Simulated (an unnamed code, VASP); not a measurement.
# Si2Ni in two plane-wave programs, part 2 of 2

Wanted: the spread between two codes on one cell, functional and k mesh. Of the first pair: The structure shown is the start of the unnamed-code relaxation below; VASP solves that cell, so the two are compared at the walk's first step.

VASP 6.6.1 and the unnamed code.

So far. Step 4 (Comparison): The forces differ by 1.1 meV/Å r.m.s., which is 3.3 % of the r.m.s. force of 0.035 eV/Å (both taken over all components). Step 5 (unnamed code: relaxation, PBEsol): This is the run of step 2 again, met here at its other cell.

## Step 6: VASP: single point, PBEsol, cell relaxed in part, pair 2

Level of this step: PBEsol, no spin polarisation; plane waves and PAW (Si, Ni) (VASP).

The same cell, functional, mesh and smearing now go to VASP, with its own data sets.

INCAR reads:

```
SYSTEM = Si2Ni
PREC = Accurate
ENCUT = 600
EDIFF = 1E-06
NELM = 120
ISMEAR = 1
SIGMA = 0.2
LREAL = .FALSE.
ALGO = Normal
GGA = PS
NBANDS = 15
LASPH = .TRUE.
LORBIT = 11
LWAVE = .FALSE.
LCHARG = .FALSE.
ISIF = 2
GGA_COMPAT = .FALSE.
KPAR = 2
```

POSCAR reads:

```
Si2Ni
1.0
    0.0250350465      2.7236545298      2.6536518559
    2.7236545298      0.0250350465      2.6536518559
    2.7486895763      2.7486895763      0.0000000000
Si Ni
2 1
Direct
    0.2478919818      0.2478919818      0.2521080182
    0.7521080182      0.7521080182      0.7478919818
    0.0000000000      0.0000000000      0.0000000000
```

KPOINTS reads:

```
Automatic mesh
0
Gamma
16 16 16
0 0 0
```

PAW data sets: Si and Ni (PBE family, release 64).

The run is started by

```sh
$ mpirun -np 2 vasp_std
```

Numbers of over 12 decimals in the logs are rounded to 6 here.

What it wrote:

```text
[banner, memory and clock lines left out]
running    2 mpi-ranks, on    1 nodes
[...]
[... a notice as in an earlier step ...]

 LDA part: xc-table for (Slater+PW92), standard interpolation
 POSCAR, INCAR and KPOINTS ok, starting setup
[...]
entering main loop
       N       E                     dE             d eps       ncg     rms          rms(c)
DAV:   1     0.705414552705E+02    0.70541E+02   -0.86154E+03 18702   0.138E+03
DAV:   2    -0.171552170795E+02   -0.87697E+02   -0.80815E+02 19869   0.241E+02
DAV:   3    -0.211836804054E+02   -0.40285E+01   -0.39362E+01 24484   0.556E+01
DAV:   4    -0.212523893456E+02   -0.68709E-01   -0.68643E-01 21833   0.679E+00
[...]
DAV:  12    -0.189747874963E+02   -0.19287E-04   -0.44987E-05 22871   0.762E-02    0.262E-02
DAV:  13    -0.189747818790E+02    0.56174E-05   -0.16335E-05 24701   0.102E-01    0.515E-03
DAV:  14    -0.189747818883E+02   -0.93648E-08   -0.14170E-06 14444   0.945E-03
   1 F= -.18974782E+02 E0= -.18974659E+02  d E =-.367422E-03
```

Hardware: 2 MPI ranks of Intel Xeon Platinum 8259CL at 2.50GHz (Skylake/Cascade Lake), shared host.

Parts of OUTCAR (step 6):

```text
  Total       -0.3094124     -0.3094124      0.0128977     -0.3259388      0.0000000      0.0000000
  in kB      -12.5923585    -12.5923585      0.5249041    -13.2649423      0.0000000      0.0000000
  external PRESSURE =      -8.2199376 kB  Pullay stress =       0.0000000 kB

 POSITION                                       TOTAL-FORCE (eV/Angst)
 -----------------------------------------------------------------------------------
      1.37434      1.37434      1.31564        -0.000000     -0.000000     -0.002730
      4.12303      4.12303      3.99167         0.000000      0.000000      0.002730
      0.00000      0.00000      0.00000         0.000000      0.000000     -0.000000
 -----------------------------------------------------------------------------------
    total drift:                               -0.000000     -0.000000      0.000000

  FREE ENERGIE OF THE ION-ELECTRON SYSTEM (eV)
  ---------------------------------------------------
  free  energy   TOTEN  =       -18.9747818883 eV

  energy  without entropy=      -18.9744144664  energy(sigma->0) =      -18.97465941

[... 1 part as in an earlier step ...]

[... 2 further parts left out ...]
[key lines of the parts left out:]
E-fermi :  10.3977
```

The run ends at a pressure of -0.82 GPa, with forces up to 0.0027 eV/Å.

## Step 7: Comparison

What differs besides the data sets and the points named for the pairs above, as far as they apply: the data sets hold 26 valence electrons in the unnamed code (on its PAW soft_1 files) and 18 in VASP; the cutoff is 420 eV in the unnamed code and 600 eV in VASP; the unnamed code's pressure holds a Pulay correction, VASP's none. Total energies have different zeros and are not compared.

The two programs side by side:

```csv
quantity,unnamed code,VASP,difference
pressure (GPa),-0.89,-0.82,-0.06
```

The largest component of a force difference here is 3 meV/Å.

## Step 8: unnamed code: relaxation, PBEsol

This run makes the geometry at which the two programs are then compared. The cell compared in this pair holds 39.58 Å³, against 39.37 Å³ for the pair before.

The structure compared here is the end of the unnamed-code relaxation.

input.yaml reads:

```yaml
crystal:
  lattice:
    - [0.0526008467, 2.7499846036, 2.6363347707]
    - [2.7499846036, 0.0526008467, 2.6363347707]
    - [2.8025854503, 2.8025854503, 0.0]
  atoms:
    - { symbol: Si, position: [0.2467816141, 0.2467816141, 0.2532183859] }
    - { symbol: Si, position: [0.7532183859, 0.7532183859, 0.7467816141] }
    - { symbol: Ni, position: [0.0, 0.0, 0.0] }
  conventional_axes: [[0, 0, 1], [1, -1, 0], [1, 1, -1]]
kpoints:
  mp_grid: { grid: [16, 16, 16] }
hamiltonian:
  xc: pbesol
  pseudopotentials: { kind: paw, paw: { folder: soft_1 }, xc_functional: pbe }
scf:
  occupations: { method: methfessel_paxton, width: 0.2 }
output:
  forces: true
  stress: true
  eigenvalues: true
relax:
  adjacent_minimum: "off"
  f_tol: 0.001
  max_steps: 60
  cell: { stress_tol: 0.01, fix: [a, angles] }
```

The run is started by

```sh
$ dft run input.yaml --threads 4 --pin off --max-ram 10240MiB --backend cpu --events-out ev --progress --plain --runs-dir out
```

What it wrote:

```text
[...]
Crystal: 3 atoms, lattice volume = 39.860 Å³
Basis set: ecut = 420 eV, 789 PW (Γ), exchange–correlation on 54×54×54 points (8 copies of the dense FFT grid, shifted against one another)
Bands: 17, of which v1, the nominal top of the filled ones, is band 13 counted from 1 (12 counted from 0)
Symmetry: 8 space group operations
[...]
k-points: 621 of 4096
[...]
--- Relaxed structure (5 steps of the walk, 5 accepted, 1 SCFs on fresh bases) ---
[...]
cell:  # Å, volume = 39.5791 Å³
    - [0.054028, 2.748558, 2.620560]
    - [2.748558, 0.054028, 2.620560]
    - [2.8025854503, 2.8025854503, 0.0]
  atoms:
    - { symbol: Si, position: [0.245619, 0.245619, 0.254381] }
    - { symbol: Si, position: [0.754381, 0.754381, 0.745619] }
    - { symbol: Ni, position: [0, 0, 0] }
[key lines of the parts left out:]
SCF converged after 5 iterations
Free energy (F): -7049.300906 eV
Fermi energy:    13.032287 eV
P = ⅓ Tr σ = -1.6605 GPa (-16.605 kbar)
```

Elapsed: 27 s, on 4 threads of Arm Neoverse V2, shared host; peak memory 0.69 GiB.

## Step 9: VASP: single point, PBEsol, cell relaxed in part, pair 3

The same cell, functional, mesh and smearing now go to VASP, with its own data sets.

INCAR is that of step 6.

POSCAR reads:

```
Si2Ni
1.0
    0.0540277607      2.7485576896      2.6205598814
    2.7485576896      0.0540277607      2.6205598814
    2.8025854503      2.8025854503      0.0000000000
Si Ni
2 1
Direct
    0.2456192073      0.2456192073      0.2543807927
    0.7543807927      0.7543807927      0.7456192073
    0.0000000000      0.0000000000      0.0000000000
```

KPOINTS is that of step 6.

The run is started by

```sh
$ mpirun -np 2 vasp_std
```

What it wrote:

```text
[... set-up lines as in an earlier step ...]
 entering main loop
       N       E                     dE             d eps       ncg     rms          rms(c)
DAV:   1     0.706730243635E+02    0.70673E+02   -0.86114E+03 18678   0.138E+03
DAV:   2    -0.171226333384E+02   -0.87796E+02   -0.80954E+02 19890   0.241E+02
DAV:   3    -0.211612543630E+02   -0.40386E+01   -0.39437E+01 24365   0.558E+01
DAV:   4    -0.212315844787E+02   -0.70330E-01   -0.70233E-01 21899   0.682E+00
[...]
DAV:  12    -0.189567753998E+02   -0.18888E-04   -0.51688E-05 23049   0.857E-02    0.271E-02
DAV:  13    -0.189567695289E+02    0.58709E-05   -0.15467E-05 25061   0.991E-02    0.498E-03
DAV:  14    -0.189567695275E+02    0.14502E-08   -0.14226E-06 14567   0.896E-03
   1 F= -.18956770E+02 E0= -.18956505E+02  d E =-.792369E-03
```

From OUTCAR (step 9):

```text
  Total       -0.5943938     -0.5943938      0.0166769     -0.6157727      0.0000000      0.0000000
  in kB      -24.0612888    -24.0612888      0.6750864    -24.9267170      0.0000000      0.0000000
  external PRESSURE =     -15.8158304 kB  Pullay stress =       0.0000000 kB

 POSITION                                       TOTAL-FORCE (eV/Angst)
 -----------------------------------------------------------------------------------
      1.40129      1.40129      1.28732         0.000000      0.000000     -0.003963
      4.20388      4.20388      3.95380         0.000000      0.000000      0.003963
      0.00000      0.00000      0.00000        -0.000000      0.000000      0.000000
 -----------------------------------------------------------------------------------
    total drift:                                0.000000      0.000000     -0.000000

  FREE ENERGIE OF THE ION-ELECTRON SYSTEM (eV)
  ---------------------------------------------------
  free  energy   TOTEN  =       -18.9567695275 eV

  energy  without entropy=      -18.9559771585  energy(sigma->0) =      -18.95650540

[... 1 part as in an earlier step ...]

[... 2 further parts left out ...]
[key lines of the parts left out:]
E-fermi :  10.2845
```

The run ends at a pressure of -1.58 GPa, with forces up to 0.0040 eV/Å.

## Step 10: Differences

What differs besides the data sets and the points named for the pairs above, as far as they apply: the data sets hold 26 valence electrons in the unnamed code (on its PAW soft_1 files) and 18 in VASP. Total energies have different zeros and are not compared.

The two programs side by side:

| quantity | unnamed code | VASP | difference |
| --- | --- | --- | --- |
| pressure (GPa) | -1.66 | -1.58 | -0.08 |

The largest component of a force difference here is 4 meV/Å.

## Step 11: Summary of results

```
r.m.s. force difference (single point, PBEsol, start cell, pair 1)          : 1.1 meV/Å
difference in pressure (single point, PBEsol, cell relaxed in part, pair 2) : -0.065 GPa
difference in pressure (single point, PBEsol, cell relaxed in part, pair 3) : -0.079 GPa
```

In words: The r.m.s. force difference is 1.1 meV/Å (single point, PBEsol, start cell, pair 1), within the 12 meV/Å picked in this series as the mark of a large difference. The data sets hold unlike numbers of valence electrons (26 in the unnamed code and 18 in VASP), so part of the differences may come from the potentials. 1 further pair of this series is not shown here. How closely two codes agree says nothing of how well the functional describes the real material.

[Lines on the potential files, build, host, timing and source positions are cut from VASP's logs without a mark.]

[Logs are printed without paths, hosts, clocks, repeated set-up lines and the standing remarks that a program may print on its own settings, such as how far it seeks lower states.]

[Hosts, paths, dates, database ids (printed as entryN), source tags and the programs' standing remarks are cut or masked in the printed files.]

[VASP runs that did not converge can be left out without a line of their own.]
